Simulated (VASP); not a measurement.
# MoPdRu2 in VASP: a series of runs, part 3 of 3

VASP 6.6.1.

**6. Single point, PBEsol (15.70 Å³/atom)**

This run uses another cell than the first one, of 15.70 Å³/atom.

INCAR reads:

```
SYSTEM = MoPdRu2
  PREC = Accurate
  ENCUT = 520
  EDIFF = 1E-6
  ISMEAR = -1
  SIGMA = 0.05
  LREAL = .FALSE.
  LASPH = .TRUE.
  NELM = 80
  ALGO = Fast
  ISIF = 2
  LWAVE = .FALSE.
  LCHARG = .FALSE.
  GGA = PS
  NBANDS = 34
```

KPOINTS reads:

```
Automatic mesh
0
G
  11 11 3
  0 0 0
```

POSCAR reads:

```
MoPdRu2
1.0
    2.8278294869      0.0000000000      0.0000000000
   -1.4139147434      2.4489721732      0.0000000000
    0.0000000000      0.0000000000      9.0691093871
Pd Ru Mo
1 2 1
Direct
    0.0000000000      0.0000000000      0.5000000000
    0.6666666667      0.3333333333      0.7578490000
    0.6666666667      0.3333333333      0.2421510000
    0.0000000000      0.0000000000      0.0000000000
```

Potentials or basis: VASP PAW PBE potentials, release 64 (Pd, Ru_pv, Mo_sv).

On the command line:

```bash
> cat potpaw_PBE.64/Pd/POTCAR potpaw_PBE.64/Ru_pv/POTCAR potpaw_PBE.64/Mo_sv/POTCAR > POTCAR
> mpirun -np 1 vasp_std > vasp.out
```

OUTCAR:

```text
SYSTEM = MoPdRu2
   PREC = Accurate
   ENCUT = 520
   EDIFF = 1E-6
   ISMEAR = -1
   LREAL = .FALSE.
   LASPH = .TRUE.
   NELM = 80
   ISIF = 2
   GGA = PS

 ion  position               nearest neighbor table
   1  0.000  0.000  0.500-   2 2.85   3 2.85   2 2.85   3 2.85   2 2.85   3 2.85
   2  0.667  0.333  0.758-   4 2.74   4 2.74   4 2.74   1 2.85   1 2.85   1 2.85
   3  0.667  0.333  0.242-   4 2.74   4 2.74   4 2.74   1 2.85   1 2.85   1 2.85
   4  0.000  0.000  0.000-   2 2.74   3 2.74   2 2.74   3 2.74   2 2.74   3 2.74

  LATTYP: Found a hexagonal cell.
 ALAT       =     2.8278294869
 C/A-ratio  =     3.2070920220

  Lattice vectors:

 A1 = (   2.8278294869,   0.0000000000,   0.0000000000)
 A2 = (  -1.4139147434,   2.4489721732,   0.0000000000)
 A3 = (   0.0000000000,   0.0000000000,   9.0691093871)

Analysis of symmetry for initial positions (statically):
=====================================================================
 Subroutine PRICEL returns:
 Original cell was already a primitive cell.

 Routine SETGRP: Setting up the symmetry group for a
 hexagonal supercell.

 Subroutine GETGRP returns: Found 12 space group operations
 (whereof 12 operations were pure point group operations)
 out of a pool of 24 trial point group operations.

The static configuration has the point symmetry D_3h.

Analysis of symmetry for dynamics (positions and initial velocities):
=====================================================================
 Subroutine PRICEL returns:
 Original cell was already a primitive cell.

 Routine SETGRP: Setting up the symmetry group for a
 hexagonal supercell.

 Subroutine GETGRP returns: Found 12 space group operations
 (whereof 12 operations were pure point group operations)
 out of a pool of 24 trial point group operations.

The dynamic configuration has the point symmetry D_3h.

 Subroutine INISYM returns: Found 12 space group operations
 (whereof 12 operations are pure point group operations),
 and found     1 'primitive' translations

----------------------------------------------------------------------------------------

                                     Primitive cell

  volume of cell :      62.8061

  direct lattice vectors                    reciprocal lattice vectors
     2.827829487  0.000000000  0.000000000     0.353628111  0.204167285  0.000000000
    -1.413914743  2.448972173  0.000000000     0.000000000  0.408334570  0.000000000
     0.000000000  0.000000000  9.069109387     0.000000000  0.000000000  0.110264410

  length of vectors
     2.827829487  2.827829487  9.069109387     0.408334570  0.408334570  0.110264410

  position of ions in fractional coordinates (direct lattice)
     0.000000000  0.000000000  0.500000000
     0.666666667  0.333333333  0.757849000
     0.666666667  0.333333333  0.242151000
     0.000000000  0.000000000  0.000000000

  ion indices of the primitive-cell ions
   primitive index   ion index
                 1           1
                 2           2
                 3           3
                 4           4

----------------------------------------------------------------------------------------

 KPOINTS: Automatic mesh

Automatic generation of k-mesh.
 Grid dimensions read from file:
 generate k-points for:   11   11    3

 Generating k-lattice:

  Cartesian coordinates                     Fractional coordinates (reciprocal lattice)
     0.032148010  0.018560662  0.000000000     0.090909091  0.000000000  0.000000000
     0.000000000  0.037121325  0.000000000     0.000000000  0.090909091  0.000000000
     0.000000000  0.000000000  0.036754803     0.000000000  0.000000000  0.333333333

  Length of vectors
     0.037121325  0.037121325  0.036754803

  Shift w.r.t. Gamma in fractional coordinates (k-lattice)
     0.000000000  0.000000000  0.000000000

 Subroutine IBZKPT returns following result:
 ===========================================

 Found     32 irreducible k-points:

 Following reciprocal coordinates:
            Coordinates               Weight
  0.000000  0.000000  0.000000      1.000000
  0.090909 -0.000000  0.000000      6.000000
  0.181818 -0.000000  0.000000      6.000000
  0.272727  0.000000  0.000000      6.000000
  0.363636  0.000000  0.000000      6.000000
  0.454545 -0.000000  0.000000      6.000000
[... 16 lines left out ...]
  0.090909  0.090909  0.333333     12.000000
  0.181818  0.090909  0.333333     24.000000
 [... further k-points ...]
   k-points           NKPTS =     32   k-points in BZ     NKDIM =     32   number of bands    NBANDS=     34
   number of dos      NEDOS =    301   number of ions     NIONS =      4
   total plane-waves  NPLWV =  40320
   dimension x,y,z NGX =    24 NGY =   24 NGZ =   70
   dimension x,y,z NGXF=    48 NGYF=   48 NGZF=  140
   ions per type =               1   2   1
   NGX,Y,Z   is equivalent  to a cutoff of  14.11, 14.11, 12.83 a.u.
   NGXF,Y,Z  is equivalent  to a cutoff of  28.22, 28.22, 25.66 a.u.
 SYSTEM =  MoPdRu2
   PREC   = accura    normal or accurate (medium, high low for compatibility)
   ISTART =      0    job   : 0-new  1-cont  2-samecut
   ICHARG =      2    charge: 1-file 2-atom 10-const
   ISPIN  =      1    spin polarized calculation?
   LNONCOLLINEAR =      F non collinear calculations
   LSORBIT =      F    spin-orbit coupling
   LASPH  =      T    aspherical Exc in radial PAW
   ENCUT  =  520.0 eV  38.22 Ry    6.18 a.u.   5.26  5.26 16.86*2*pi/ulx,y,z
   NELM   =     80;   NELMIN=  2; NELMDL= -5     # of ELM steps
   EDIFF  = 0.1E-05   stopping-criterion for ELM
   LREAL  =      F    real-space projection
   EDIFFG = 0.1E-04   stopping-criterion for IOM
   NSW    =      0    number of steps for IOM
   IBRION =     -1    ionic relax: 0-MD 1-quasi-New 2-CG
   NFREE  =      0    steps in history (QN), initial steepest desc. (CG)
   ISIF   =      2    stress and relaxation
   ISYM   =      2    0-nonsym 1-usesym 2-fastsym
   POTIM  = 0.5000    time-step for ionic-motion
   TEBEG  =    0.0;   TEEND  =   0.0 temperature during run
   PSTRESS=    0.0 pullay stress
   NELECT =      52.0000    total number of electrons
   NUPDOWN=      -1.0000    fix difference up-down
   EMIN   =  10.00;   EMAX   =-10.00  energy-range for DOS
   EFERMI =   0.00;   METHOD = LEGACY
   ISMEAR =    -1;   SIGMA  =   0.05  broadening in eV -4-tet -1-fermi 0-gaus
   EFERMI_NEDOS =   21; number of points for ismear=-14 and -15
   IALGO  =     68    algorithm
   IMIX   =      4    mixing-type and parameters
     AMIX     =   0.40;   BMIX     =  1.00
     AMIX_MAG =   1.60;   BMIX_MAG =  1.00
  volume/ion in A,a.u.               =      15.70       105.96
  Fermi-wavevector in a.u.,A,eV,Ry     =   1.537241  2.904965 32.152074  2.363111
  Thomas-Fermi vector in A             =   2.643778
   LORBIT       =      0    0 simple, 1 ext, 2 COOP (PROOUT), +10 PAW based schemes
   GGA     = PS    functional components
   LHFCALC =     F    Hartree Fock is set to
   AEXX    =    0.0000 exact exchange contribution
   IVDW    =     0    specifies the selected vdW correction
   LEPSILON=     F    determine dielectric tensor
   LRPA    =     F    only Hartree local field effects (RPA)
 non-spin polarized calculation
 RMM-DIIS sequential band-by-band and
  energy-cutoff  :      520.00
  volume of cell :       62.81
 maximum number of plane-waves:      1704
 NGX is ok and might be reduce to    24
   NGX = 11   NGY = 11   NGZ = 33

 number of electron      52.0000000 magnetization

 Free energy of the ion-electron system (eV)
  ---------------------------------------------------
  ext. energy  EPLUGINS =         0.00000000
  ---------------------------------------------------
  free energy    TOTEN  =       -37.26258225 eV

  energy without entropy =      -37.20948842  energy(sigma->0) =      -37.23603534

 E-fermi :  10.2137     XC(G=0): -13.3082

 val. band max:       10.2136358775   @ k =   0.2727   0.0000   0.3333
 cond. band min:      10.2208965105   @ k =   0.3636   0.0000   0.3333
 fundamental gap:      0.0072606330
 Fermi energy:        10.2136874879

 k-point     1 :       0.0000    0.0000    0.0000
  band No.  band energies     occupation
      1     -50.4380      2.00000
      2     -32.1338      2.00000
      3     -32.1173      2.00000
      4     -31.9332      2.00000
      5     -31.9332      2.00000
      6     -31.9328      2.00000
[... 877 lines left out ...]
     33      13.4922      0.00000
     34      15.5135      0.00000

 [... further k-points ...]

------------------------ aborting loop because EDIFF is reached ----------------------------------------

  FORCE on cell =-STRESS in cart. coord.  units (eV):
  Direction    XX          YY          ZZ          XY          YZ          ZX
  --------------------------------------------------------------------------------------
  -------------------------------------------------------------------------------------
  Total       -8.5738423     -8.5738423     -9.4849025     -0.0000000      0.0000000     -0.0000000
  in kB     -218.7179189   -218.7179189   -241.9589801     -0.0000000      0.0000000     -0.0000000
  external PRESSURE =    -226.4649393 kB  Pullay stress =       0.0000000 kB

 VOLUME and BASIS-vectors are now :
 -----------------------------------------------------------------------------
  energy-cutoff  :      520.00
  volume of cell :       62.81
      direct lattice vectors                 reciprocal lattice vectors
     2.827829487  0.000000000  0.000000000     0.353628111  0.204167285  0.000000000
    -1.413914743  2.448972173  0.000000000     0.000000000  0.408334570  0.000000000
     0.000000000  0.000000000  9.069109387     0.000000000  0.000000000  0.110264410

 POSITION                                       TOTAL-FORCE (eV/Angst)
 -----------------------------------------------------------------------------------
      0.00000      0.00000      4.53455         0.000000      0.000000      0.000000
      1.41391      0.81632      6.87302        -0.000000     -0.000000      0.360799
      1.41391      0.81632      2.19609        -0.000000      0.000000     -0.360799
      0.00000      0.00000      0.00000         0.000000      0.000000      0.000000
 -----------------------------------------------------------------------------------
    total drift:                               -0.000000      0.000000      0.000000

  FREE ENERGIE OF THE ION-ELECTRON SYSTEM (eV)
  ---------------------------------------------------
  free  energy   TOTEN  =       -37.2625822536 eV

  energy  without entropy=      -37.2094884187  energy(sigma->0) =      -37.23603534
```

Wall time 94 s (1 thread of Intel Xeon Platinum 8259CL at 2.50GHz (Skylake/Cascade Lake), shared host); peak memory 0.23 GiB.

Results:

```
Free energy            : -37.2626 eV
Pressure               : -22.6 GPa
Largest force          : 0.361 eV/Å
Band gap on the k mesh : zero (bands 26 and 27 overlap by 2.24 eV)
```

Forces in eV/Å, atoms in the order of the input:
```
Pd   0.000  0.000  0.000
Ru   0.000  0.000  0.361
Ru   0.000  0.000 -0.361
Mo   0.000  0.000  0.000
```

Stress tensor (GPa, compression positive):
```
-21.87   0.00   0.00
  0.00 -21.87   0.00
  0.00   0.00 -24.20
```

Levels at points of the mesh, in eV from the Fermi level:
```tsv
k point	band 23	band 24	band 25	band 26	band 27	band 28	band 29	band 30
(0.00, 0.00, 0.00)	-1.26	-1.26	-1.00	-0.89	-0.89	0.18	0.18	1.06
```

Caveat: the cell stands under tension; the PAW data sets were made with another functional, which shifts forces and pressure a little.

**7. Single point, PBEsol (atoms moved at random)**

INCAR reads:

```
PREC     = Accurate       # precision mode
ENCUT    = 520            # plane-wave cutoff, eV
EDIFF    = 1E-6           # SCF threshold, eV
ISMEAR   = -1             # smearing method
SIGMA    = 0.05           # smearing width, eV
LREAL    = False          # projectors in reciprocal space
LASPH    = True           # aspherical terms in the spheres
NELM     = 60             # most SCF steps
ALGO     = Fast           # electronic algorithm
ISIF     = 2              # what is computed and relaxed
LWAVE    = False          # write WAVECAR
LCHARG   = False          # write CHGCAR
GGA      = PS             # functional
NBANDS   = 34             # bands
```

KPOINTS reads:

```
Automatic mesh
0
Gamma
  11 11 3
```

POSCAR reads:

```
MoPdRu2
1.0
    2.7734346065      0.0000000000      0.0000000000
   -1.3867173032      2.4018648249      0.0000000000
    0.0000000000      0.0000000000      8.8946600000
Pd Ru Mo
1 2 1
Direct
   -0.0178760000     -0.0075210000      0.5027040000
    0.6629290000      0.3491830000      0.7576420000
    0.6571410000      0.3396330000      0.2475820000
   -0.0008270000      0.0186500000      0.0023670000
```

On the command line:

```bash
> cat potpaw_PBE.64/Pd/POTCAR potpaw_PBE.64/Ru_pv/POTCAR potpaw_PBE.64/Mo_sv/POTCAR > POTCAR
> mpirun -np 1 vasp_std > vasp.out
```

It took 7.5 min on 1 thread of Intel Xeon Platinum 8259CL at 2.50GHz (Skylake/Cascade Lake), shared host; peak memory 0.47 GiB.

The run converged. Its results:

- Free energy: -37.6293 eV
- Pressure: -11.9 GPa
- Largest force: 0.367 eV/Å
- Band gap on the k mesh: zero (bands 26 and 27 overlap by 2.38 eV)

Forces on the atoms (eV/Å):
```
Pd   0.013  0.116 -0.017
Ru  -0.003 -0.074  0.359
Ru   0.006  0.010 -0.364
Mo  -0.016 -0.052  0.021
```

Stress tensor (GPa, compression positive):
```
-11.01   0.03   0.02
  0.03 -11.03   0.11
  0.02   0.11 -13.52
```

Levels at points of the mesh, in eV from the Fermi level:
```csv
k point,band 23,band 24,band 25,band 26,band 27,band 28,band 29,band 30
"(0.00, 0.00, 0.00)",-1.43,-1.34,-1.21,-0.96,-0.93,0.16,0.27,1.09
```

Caveat: the cell differs from its parent crystal (atoms moved at random); the cell stands under tension; the PAW data sets were made with another functional, which shifts forces and pressure a little.

**8. The runs side by side**

```csv
cell,gap on the mesh (eV),pressure (GPa),largest force (eV/Å)
"a = 2.755, b = 2.755, c = 8.835 Å, angles 90.0, 90.0, 120.0°, 4 atoms, atomic positions A",none,-6.4,0.05
"a = 2.773, b = 2.773, c = 8.895 Å, angles 90.0, 90.0, 120.0°, 4 atoms, atomic positions A",none,-11.2,0.07
"a = 2.792, b = 2.792, c = 8.954 Å, angles 90.0, 90.0, 120.0°, 4 atoms, atomic positions A",none,-15.5,0.17
"a = 2.810, b = 2.810, c = 9.012 Å, angles 90.0, 90.0, 120.0°, 4 atoms, atomic positions A",none,-19.3,0.27
"a = 2.828, b = 2.828, c = 9.069 Å, angles 90.0, 90.0, 120.0°, 4 atoms, atomic positions A",none,-22.6,0.36
"a = 2.773, b = 2.773, c = 8.895 Å, angles 90.0, 90.0, 120.0°, 4 atoms, atomic positions B",none,-11.9,0.37
```

Alike in all rows: task single point; level PBEsol; potentials or basis VASP PAW PBE potentials, release 64 (Pd, Ru_pv, Mo_sv); no spin polarisation; k mesh 11 × 11 × 3; cutoff (eV) 520; smearing fermi-dirac 0.05 eV.

Caveats: the cell stands under tension; the PAW data sets were made with another functional, which shifts forces and pressure a little.

Absolute energies hang on the potentials; compare differences alone.
